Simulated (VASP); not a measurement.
A run of VASP 6.6.1:

File INCAR:

```
PREC = Accurate
ENCUT = 520
EDIFF = 1E-7
ISMEAR = -1
SIGMA = 0.1
LREAL = False
LASPH = True
NELM = 60
ALGO = Normal
ISIF = 2
LWAVE = False
LCHARG = True
GGA = PE
LELF = True
LVHAR = True
NBANDS = 43
```

File KPOINTS:

```
regular mesh
0
Gamma
  5 5 5
```

POSCAR

```
Ga2Os
1.0
    0.0000000000      4.8005940000      0.0000000000
    0.0000000000     -2.4002970000      4.4294080000
    4.1736810000      2.4002970000      0.0000000000
Os Ga
2 4
Direct
    0.0000000000      0.0000000000      0.0000000000
    0.2500000000      0.5000000000      0.5000000000
    0.6700000000      0.0000000000      0.6600000000
    0.3300000000      0.0000000000      0.3400000000
    0.5800000000      0.5000000000      0.8400000000
    0.9200000000      0.5000000000      0.1600000000
```

Potentials or basis: VASP PAW PBE potentials, release 64 (Os, Ga_d).

The run is started by

```sh
$ cat potpaw_PBE.64/Os/POTCAR potpaw_PBE.64/Ga_d/POTCAR > POTCAR
$ mpirun -np 1 vasp_std > vasp.out
```

Hardware: 1 thread of Intel(R) Xeon(R) Platinum 8488C (Sapphire Rapids) (shared host).

Estimate the wall time of this run.

It took 85 s on 1 thread of Intel(R) Xeon(R) Platinum 8488C (Sapphire Rapids), with other jobs on the host, peak memory 0.26 GiB. Counts: scf iterations 15, k points 27.
